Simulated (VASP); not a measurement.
# A VASP study of FeSb (PBEsol + U): structure first, properties next, part 8 of 8

Aim: relax FeSb, then compute properties on the relaxed cell. The start is a cell from a database of measured crystal structures.

VASP 6.6.1; PBEsol, DFT+U (Fe d 5 eV), spin-polarised from a ferromagnetic start; plane waves and PAW (Fe, Sb).

Still holding for the runs below: The magnetic state follows from one typed start and may not be the lowest. The k-mesh is coarse for a metal. A U on the itinerant d states of such a compound is hard to justify; it moves the bands at the Fermi level and favours large moments.

So far, moment of the cell, from the last line of the log (μB): step 2 (full relaxation (PBEsol + U)) 6.30; step 3 (second relaxation) 6.32; step 6 (total and projected DOS (PBEsol + U)) 6.27. The relaxed cell has a = 4.236, c = 5.403 Å (conventional setting).

The database entry behind the starting cell differs from later determinations by our own check (0.1 to 0.3 % short, probably kX units), so it need not match the best structure at ambient conditions.

### 8. Field gradients at the nuclei (PBEsol + U)

Field gradients probe how far the charge around each nucleus departs from cubic symmetry; LASPH keeps the non-spherical terms inside the spheres.

The input, INCAR:

```
SYSTEM = FeSb
PREC = Accurate
ENCUT = 400
EDIFF = 1E-07
NELM = 100
ISMEAR = 0
SIGMA = 0.05
LREAL = .FALSE.
ALGO = Normal
GGA = PS
NBANDS = 21
ISPIN = 2
MAGMOM = 3.347 3.347 -0.129 -0.129
LDAU = .TRUE.
LDAUTYPE = 2
LDAUL = 2 -1
LDAUU = 5 0
LDAUJ = 0 0
LDAUPRINT = 1
LASPH = .TRUE.
LMAXMIX = 4
LORBIT = 11
LWAVE = .FALSE.
LCHARG = .FALSE.
KPAR = 4
LEFG = .TRUE.
```

The input, POSCAR:

```
FeSb
1.0
    4.2356207301      0.0000000000      0.0000000000
   -2.1178103651      3.6681551531      0.0000000000
    0.0000000000      0.0000000000      5.4033270623
Fe Sb
2 2
Direct
    0.0000000000      0.0000000000      0.0000000000
    0.0000000000      0.0000000000      0.5000000000
    0.3333333333      0.6666666667      0.2500000000
    0.6666666667      0.3333333333      0.7500000000
```

The input, KPOINTS:

```
Automatic mesh
0
Gamma
7 7 5
0 0 0
```

Potentials, in the order of the species: Fe and Sb (PBE family, release 64).

The run is started by

```
> mpirun -np 4 vasp_std
```

Log:

```text
[... set-up lines as in an earlier step ...]
 entering main loop
       N       E                     dE             d eps       ncg     rms          rms(c)
DAV:   1     0.140464728718E+03    0.14046E+03   -0.86298E+03  2016   0.934E+02
DAV:   2    -0.121684292362E+02   -0.15263E+03   -0.14558E+03  2041   0.237E+02
DAV:   3    -0.211418456294E+02   -0.89734E+01   -0.85306E+01  2527   0.706E+01
DAV:   4    -0.213744660929E+02   -0.23262E+00   -0.23164E+00  2394   0.110E+01
DAV:   5    -0.213810570656E+02   -0.65910E-02   -0.65887E-02  2605   0.193E+00    0.194E+01
DAV:   6    -0.214214144498E+02   -0.40357E-01   -0.41114E+01  2485   0.119E+02    0.282E+01
DAV:   7    -0.191257190798E+02    0.22957E+01   -0.12407E+01  2327   0.637E+01    0.712E+00
DAV:   8    -0.194803578625E+02   -0.35464E+00   -0.12923E+00  2797   0.848E+00    0.372E+00
DAV:   9    -0.197425823275E+02   -0.26222E+00   -0.78829E-01  3035   0.733E+00    0.226E+00
DAV:  10    -0.198668841714E+02   -0.12430E+00   -0.10949E-01  2581   0.386E+00    0.134E+00
DAV:  11    -0.199565501568E+02   -0.89666E-01   -0.15803E-01  2623   0.518E+00    0.646E-01
DAV:  12    -0.199689842998E+02   -0.12434E-01   -0.16808E-02  2652   0.147E+00    0.400E-01
DAV:  13    -0.199737132871E+02   -0.47290E-02   -0.58065E-03  2650   0.103E+00    0.141E-01
DAV:  14    -0.199741893573E+02   -0.47607E-03   -0.90525E-04  2619   0.312E-01    0.738E-02
DAV:  15    -0.199742416904E+02   -0.52333E-04   -0.13536E-04  2615   0.182E-01    0.375E-02
DAV:  16    -0.199742614156E+02   -0.19725E-04   -0.41895E-05  2867   0.621E-02    0.142E-02
DAV:  17    -0.199742677100E+02   -0.62944E-05   -0.77783E-06  2789   0.286E-02    0.669E-03
DAV:  18    -0.199742679172E+02   -0.20728E-06   -0.17058E-06  2446   0.162E-02    0.309E-03
DAV:  19    -0.199742678652E+02    0.52015E-07   -0.37905E-07  1819   0.716E-03
ion   1
     0.0000000    -0.0000000     0.0000000    27.6727438     0.0000000    -0.0000000
     0.0000445    -0.0000000     0.0000000    27.6727435     0.0000000    -0.0000000
     0.0000605    -0.0000000     0.0000000    27.6727433     0.0000000    -0.0000000
     0.0000823    -0.0000000     0.0000000    27.6727429     0.0000000    -0.0000000
     0.0001120    -0.0000000     0.0000000    27.6727421     0.0000000    -0.0000000

     0.0000000    -0.0000000     0.0000000   142.8052912     0.0000000    -0.0000000
     0.0000445    -0.0000000     0.0000000   142.8050830     0.0000000    -0.0000000
     0.0000605    -0.0000000     0.0000000   142.8049611     0.0000000    -0.0000000
     0.0000823    -0.0000000     0.0000000   142.8047613     0.0000000    -0.0000000
     0.0001120    -0.0000000     0.0000000   142.8044357     0.0000000    -0.0000000

ion   2
     0.0000000    -0.0000000    -0.0000000    27.6727438    -0.0000000    -0.0000000
     0.0000445    -0.0000000    -0.0000000    27.6727435    -0.0000000    -0.0000000
     0.0000605    -0.0000000    -0.0000000    27.6727433    -0.0000000    -0.0000000
     0.0000823    -0.0000000    -0.0000000    27.6727429    -0.0000000    -0.0000000
     0.0001120    -0.0000000    -0.0000000    27.6727421    -0.0000000    -0.0000000

     0.0000000    -0.0000000    -0.0000000   142.8052912    -0.0000000    -0.0000000
     0.0000445    -0.0000000    -0.0000000   142.8050830    -0.0000000    -0.0000000
     0.0000605    -0.0000000    -0.0000000   142.8049611    -0.0000000    -0.0000000
     0.0000823    -0.0000000    -0.0000000   142.8047613    -0.0000000    -0.0000000
     0.0001120    -0.0000000    -0.0000000   142.8044357    -0.0000000    -0.0000000

ion   3
     0.0000000    -0.0000000    -0.0000000    -0.5887894    -0.0000000    -0.0000000
     0.0000576    -0.0000000    -0.0000000    -0.5887894    -0.0000000    -0.0000000
     0.0000793    -0.0000000    -0.0000000    -0.5887894    -0.0000000    -0.0000000
     0.0001092    -0.0000000    -0.0000000    -0.5887894    -0.0000000    -0.0000000
     0.0001504    -0.0000000    -0.0000000    -0.5887894    -0.0000000    -0.0000000

     0.0000000    -0.0000000    -0.0000000   -53.6586852    -0.0000000    -0.0000000
     0.0000576    -0.0000000    -0.0000000   -53.6472701    -0.0000000    -0.0000000
     0.0000793    -0.0000000    -0.0000000   -53.6411787    -0.0000000    -0.0000000
     0.0001092    -0.0000000    -0.0000000   -53.6314756    -0.0000000    -0.0000000
     0.0001504    -0.0000000    -0.0000000   -53.6160830    -0.0000000    -0.0000000

ion   4
     0.0000000    -0.0000000     0.0000000    -0.5887894     0.0000000    -0.0000000
     0.0000576    -0.0000000     0.0000000    -0.5887894     0.0000000    -0.0000000
     0.0000793    -0.0000000     0.0000000    -0.5887894     0.0000000    -0.0000000
     0.0001092    -0.0000000     0.0000000    -0.5887894     0.0000000    -0.0000000
     0.0001504    -0.0000000     0.0000000    -0.5887894     0.0000000    -0.0000000

     0.0000000    -0.0000000     0.0000000   -53.6586852     0.0000000    -0.0000000
     0.0000576    -0.0000000     0.0000000   -53.6472701     0.0000000    -0.0000000
     0.0000793    -0.0000000     0.0000000   -53.6411787     0.0000000    -0.0000000
     0.0001092    -0.0000000     0.0000000   -53.6314756     0.0000000    -0.0000000
     0.0001504    -0.0000000     0.0000000   -53.6160830     0.0000000    -0.0000000

   1 F= -.19974268E+02 E0= -.19973425E+02  d E =-.168601E-02  mag=     6.3190
```

The job ended after 90 s (4 MPI ranks of AMD EPYC 7R43, shared host; peak memory 0.71 GiB; 5.9 min of CPU time).

From OUTCAR (step 8):

```text
   NELECT =      26.0000    total number of electrons

atom =   1  type =  1  l = 2

 onsite density matrix

spin component  1

  0.9489  0.0000  0.0000  0.0023  0.0000
  0.0000  0.9474  0.0000 -0.0000  0.0023
  0.0000  0.0000  0.9338  0.0000  0.0000
  0.0023 -0.0000  0.0000  0.9474 -0.0000
  0.0000  0.0023  0.0000 -0.0000  0.9489

spin component  2

  0.1517 -0.0000  0.0000 -0.1029 -0.0000
 -0.0000  0.1151 -0.0000 -0.0000 -0.1029
  0.0000 -0.0000  0.9003 -0.0000  0.0000
 -0.1029 -0.0000 -0.0000  0.1151  0.0000
 -0.0000 -0.1029  0.0000  0.0000  0.1517

 occupancies and eigenvectors

  o =  0.0288  v =  0.0000  0.0000  0.0000  0.0000  0.0000 -0.5744 -0.3429  0.0000 -0.6855 -0.2873      0.0000  0.0000  0.0000  0.0000  0.0000  0.0000  0.0000  0.0000  0.0000  0.0000
  o =  0.0288  v =  0.0000  0.0000  0.0000  0.0000  0.0000 -0.2873  0.6855 -0.0000 -0.3429  0.5744      0.0000  0.0000  0.0000  0.0000  0.0000  0.0000  0.0000  0.0000  0.0000  0.0000
  o =  0.2379  v =  0.0000  0.0000  0.0000  0.0000  0.0000 -0.6854  0.2876  0.0000  0.5743 -0.3431      0.0000  0.0000  0.0000  0.0000  0.0000  0.0000  0.0000  0.0000  0.0000  0.0000
  o =  0.2379  v =  0.0000  0.0000  0.0000  0.0000  0.0000 -0.3431 -0.5743 -0.0000  0.2876  0.6854      0.0000  0.0000  0.0000  0.0000  0.0000  0.0000  0.0000  0.0000  0.0000  0.0000
  o =  0.9003  v =  0.0000  0.0000  0.0000  0.0000  0.0000  0.0000 -0.0000  1.0000 -0.0000  0.0000      0.0000  0.0000  0.0000  0.0000  0.0000  0.0000  0.0000  0.0000  0.0000  0.0000
  o =  0.9338  v =  0.0000 -0.0000 -1.0000 -0.0000  0.0000  0.0000  0.0000  0.0000  0.0000  0.0000      0.0000  0.0000  0.0000  0.0000  0.0000  0.0000  0.0000  0.0000  0.0000  0.0000
  o =  0.9458  v =  0.5247 -0.3626  0.0000 -0.7240  0.2627  0.0000  0.0000  0.0000  0.0000  0.0000      0.0000  0.0000  0.0000  0.0000  0.0000  0.0000  0.0000  0.0000  0.0000  0.0000
  o =  0.9458  v = -0.2627 -0.7240  0.0000  0.3626  0.5247  0.0000  0.0000  0.0000  0.0000  0.0000      0.0000  0.0000  0.0000  0.0000  0.0000  0.0000  0.0000  0.0000  0.0000  0.0000
  o =  0.9506  v =  0.7240  0.2627  0.0000  0.5247  0.3626  0.0000  0.0000  0.0000  0.0000  0.0000      0.0000  0.0000  0.0000  0.0000  0.0000  0.0000  0.0000  0.0000  0.0000  0.0000
  o =  0.9506  v =  0.3626 -0.5247 -0.0000  0.2627 -0.7240  0.0000  0.0000  0.0000  0.0000  0.0000      0.0000  0.0000  0.0000  0.0000  0.0000  0.0000  0.0000  0.0000  0.0000  0.0000

atom =   2  type =  1  l = 2

 onsite density matrix

spin component  1

  0.9489 -0.0000  0.0000 -0.0023  0.0000
 -0.0000  0.9474 -0.0000 -0.0000 -0.0023
  0.0000 -0.0000  0.9338 -0.0000  0.0000
 -0.0023 -0.0000 -0.0000  0.9474  0.0000
  0.0000 -0.0023  0.0000  0.0000  0.9489

spin component  2

  0.1517  0.0000  0.0000  0.1029 -0.0000
  0.0000  0.1151  0.0000 -0.0000  0.1029
  0.0000  0.0000  0.9003  0.0000  0.0000
  0.1029 -0.0000  0.0000  0.1151 -0.0000
 -0.0000  0.1029  0.0000 -0.0000  0.1517

 occupancies and eigenvectors

  o =  0.0288  v =  0.0000  0.0000  0.0000  0.0000  0.0000 -0.5742  0.3434  0.0000  0.6852 -0.2878      0.0000  0.0000  0.0000  0.0000  0.0000  0.0000  0.0000  0.0000  0.0000  0.0000
  o =  0.0288  v =  0.0000  0.0000  0.0000  0.0000  0.0000 -0.2878 -0.6852 -0.0000  0.3434  0.5742      0.0000  0.0000  0.0000  0.0000  0.0000  0.0000  0.0000  0.0000  0.0000  0.0000
  o =  0.2379  v =  0.0000  0.0000  0.0000  0.0000  0.0000 -0.6852 -0.2877  0.0000 -0.5742 -0.3434      0.0000  0.0000  0.0000  0.0000  0.0000  0.0000  0.0000  0.0000  0.0000  0.0000
  o =  0.2379  v =  0.0000  0.0000  0.0000  0.0000  0.0000 -0.3434  0.5742 -0.0000 -0.2877  0.6852      0.0000  0.0000  0.0000  0.0000  0.0000  0.0000  0.0000  0.0000  0.0000  0.0000
  o =  0.9003  v =  0.0000  0.0000  0.0000  0.0000  0.0000  0.0000  0.0000  1.0000  0.0000  0.0000      0.0000  0.0000  0.0000  0.0000  0.0000  0.0000  0.0000  0.0000  0.0000  0.0000
  o =  0.9338  v =  0.0000  0.0000 -1.0000  0.0000  0.0000  0.0000  0.0000  0.0000  0.0000  0.0000      0.0000  0.0000  0.0000  0.0000  0.0000  0.0000  0.0000  0.0000  0.0000  0.0000
  o =  0.9458  v =  0.5247  0.3626  0.0000  0.7240  0.2627  0.0000  0.0000  0.0000  0.0000  0.0000      0.0000  0.0000  0.0000  0.0000  0.0000  0.0000  0.0000  0.0000  0.0000  0.0000
  o =  0.9458  v = -0.2627  0.7240  0.0000 -0.3626  0.5247  0.0000  0.0000  0.0000  0.0000  0.0000      0.0000  0.0000  0.0000  0.0000  0.0000  0.0000  0.0000  0.0000  0.0000  0.0000
  o =  0.9506  v = -0.7241  0.2627 -0.0000  0.5247 -0.3625  0.0000  0.0000  0.0000  0.0000  0.0000      0.0000  0.0000  0.0000  0.0000  0.0000  0.0000  0.0000  0.0000  0.0000  0.0000
  o =  0.9506  v = -0.3625 -0.5247  0.0000  0.2627  0.7241  0.0000  0.0000  0.0000  0.0000  0.0000      0.0000  0.0000  0.0000  0.0000  0.0000  0.0000  0.0000  0.0000  0.0000  0.0000

 E-fermi :   6.8044

 spin component 1
 k-point     1 :       0.0000    0.0000    0.0000
  band No.  band energies     occupation
    ...
      9       0.9332      1.00000
     10       1.3459      1.00000
     11       1.7771      1.00000
     12       1.7771      1.00000
     13       4.5140      1.00000
     14       6.8656      0.04169
     15       6.8656      0.04169
     16       7.5227      0.00000
     17       7.5227      0.00000
     18       9.2092      0.00000
    ...

 k-point     2 :       0.1429    0.0000    0.0000
  band No.  band energies     occupation
    ...
     11       1.7665      1.00000
     12       1.7770      1.00000
     13       4.4832      1.00000
     14       5.0320      1.00000
     15       5.8613      1.00000
     16       6.9767      0.00000
     17       8.4070      0.00000
     18       9.4359      0.00000
     19      10.4313      0.00000
     20      11.0840      0.00000
    ...

  Total       -0.0067587     -0.0067587     -0.0093413      0.0000000      0.0000000      0.0000000
  in kB       -0.1289871     -0.1289871     -0.1782757      0.0000000      0.0000000      0.0000000
  external PRESSURE =      -0.1454166 kB  Pullay stress =       0.0000000 kB

 POSITION                                       TOTAL-FORCE (eV/Angst)
 -----------------------------------------------------------------------------------
      0.00000      0.00000      0.00000        -0.000000     -0.000000      0.000000
      0.00000      0.00000      2.70166        -0.000000     -0.000000      0.000000
     -0.00000      2.44544      1.35083         0.000000      0.000000     -0.000000
      2.11781      1.22272      4.05250        -0.000000     -0.000000      0.000000
 -----------------------------------------------------------------------------------
    total drift:                               -0.000000      0.000000      0.000000

  FREE ENERGIE OF THE ION-ELECTRON SYSTEM (eV)
  ---------------------------------------------------
  free  energy   TOTEN  =       -19.9742678652 eV

  energy  without entropy=      -19.9725818569  energy(sigma->0) =      -19.97342486

 Electric field gradients after diagonalization (V/A^2)
 (convention: |V_zz| > |V_xx| > |V_yy|)
----------------------------------------------------------------------
 ion       V_xx      V_yy      V_zz     asymmetry (V_yy - V_xx)/ V_zz
----------------------------------------------------------------------
   1      89.682    89.673  -179.354       0.000
   2      89.682    89.673  -179.354       0.000
   3     -33.487   -33.487    66.973       0.000
   4     -33.487   -33.487    66.973       0.000
----------------------------------------------------------------------

[... 11 parts as in an earlier step ...]

[... 12 further parts left out ...]
```

Numbers from this step:

```
SCF cycles                                        : 19
irreducible k-points                              : 24
free energy (TOTEN)                               : -19.97 eV
Fermi energy                                      : 6.804 eV
pressure                                          : -0.01454 GPa
moment of the cell, from the last line of the log : 6.319 μB
```

Electric field gradients, by row:

```csv
atom,Vxx (V/Å²),Vyy (V/Å²),Vzz (V/Å²),asymmetry
Fe1,89.68,89.67,-179.4,0
Fe2,89.68,89.67,-179.4,0
Sb3,-33.49,-33.49,66.97,0
Sb4,-33.49,-33.49,66.97,0
```

The largest gradient, -179.35 V/Å², sits on Fe1 and like sites; the stable nuclei of Fe have no quadrupole moment in their ground state, so NMR and NQR don't see it.

### 9. Summary of results

```yaml
relaxed_volume: 20.99 Å³/atom
relaxed_conventional_cell_a_b_c: 4.236, 4.236, 5.403 Å; angles 90.0, 90.0, 120.0°
space_group_after_relaxing_within_0p02_a: P6_3/mmc (No. 194)
moment_of_the_cell_11x11x7_mesh: 6.27 μB
largest_site_moment_11x11x7_mesh: 3.34 μB on Fe1
band_gap: none, a metal
dos_at_the_fermi_level: 1.17 states/eV/cell
highest_zone_centre_mode: 226 cm⁻¹
largest_field_gradient_vzz: -179.35 V/Å² on Fe1
```

**Reading.** With PBEsol + U, FeSb relaxes to 20.99 Å³/atom in space group P6_3/mmc, comes out as a metal and keeps moments of up to 3.34 μB (11×11×7 mesh). Against the listed cell the volume lies +14.6 % (a +4.3 %, c +5.3 %). That is far more than a functional's usual error: the listed cell, the magnetic state or a missing interaction may be at fault. Band structure (PBEsol + U), spin up: Of the bands kept, 5 cross the Fermi level on this path. Band structure (PBEsol + U), spin down: Of the bands kept, 3 cross the Fermi level on this path. Zone-centre phonons (PBEsol + U): The highest mode in this list at Γ, 225.9 cm⁻¹, is mostly motion of Fe (100 % of the kinetic energy). Spin-orbit coupling is left out, and with elements this heavy it would split and shift bands near the Fermi level. The k-sampling is coarse for a metal, so the Fermi level, moments, pressures and the shape of the cell carry errors. Only the typed magnetic starts were tried, so the magnetic ground state may differ and with it the other results. Modes at Γ alone can't show that the crystal is stable at other wave vectors. In such a metal, moments, volume and the states at the Fermi level hinge on the chosen U. No search among competing phases was made, and a listed structure need not be the one stable at ambient conditions. All values are for a static lattice at zero temperature.

[Lines on the potential files, build, host, timing and source positions are cut from VASP's logs without a mark.]

[Logs are printed without paths, hosts, clocks, repeated set-up lines and the standing remarks that a program may print on its own settings, such as how far it seeks lower states.]

[Hosts, paths, dates, database ids (printed as entryN), source tags and the programs' standing remarks are cut or masked in the printed files.]

[A measured line is paired with the nearest computed mode of its activity, which favours agreement.]

[In band tables of VASP the shares of atoms and orbitals are scaled to a sum of 1 inside the atoms' spheres.]
